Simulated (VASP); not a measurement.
**BaSr: single point with PBEsol**

Crystal: BaSr.

```xyz
2
Lattice="2.4343 -3.3631 0.0000 2.4343 3.3631 0.0000 0.0000 0.0000 6.7159" Properties=species:S:1:pos:R:3 pbc="T T T"
Ba    0.0000    0.0000    0.0000
Sr    2.4343    0.0000    3.3579
```

```json
{
 "Program": "VASP 6.6.1",
 "Task": "single point",
 "Functional": "PBEsol",
 "Potentials or basis": "VASP PAW PBE potentials, release 64 (Ba_sv, Sr_sv)",
 "Cutoff": "520 eV",
 "k mesh": "5 × 5 × 3",
 "Occupations": "fermi-dirac, width 0.1 eV",
 "Spin": "no spin polarisation"
}
```

| Item | Value |
| --- | --- |
| Pressure | 0.0 GPa |
| Band gap on the k mesh | zero (bands 10 and 11 overlap by 0.62 eV) |

Stress tensor (GPa, compression positive):
```
-0.04  0.00  0.00
 0.00  0.13  0.00
 0.00  0.00  0.02
```

Levels at points of the mesh, in eV from the Fermi level:
```
           k point  band 7  band 8  band 9  band 10  band 11  band 12  band 13  band 14
(0.00, 0.00, 0.00)  -13.65  -13.56   -3.28    -0.94     0.77     1.01     2.13     2.20
```

It took 18 s on 1 thread of Oxide Virtual Turin-like Processor (shared host), peak memory 0.19 GiB.

Caveat: the PAW data sets were made with another functional, which shifts forces and pressure a little; spin-orbit coupling is left out, which moves the levels of the heavy elements.
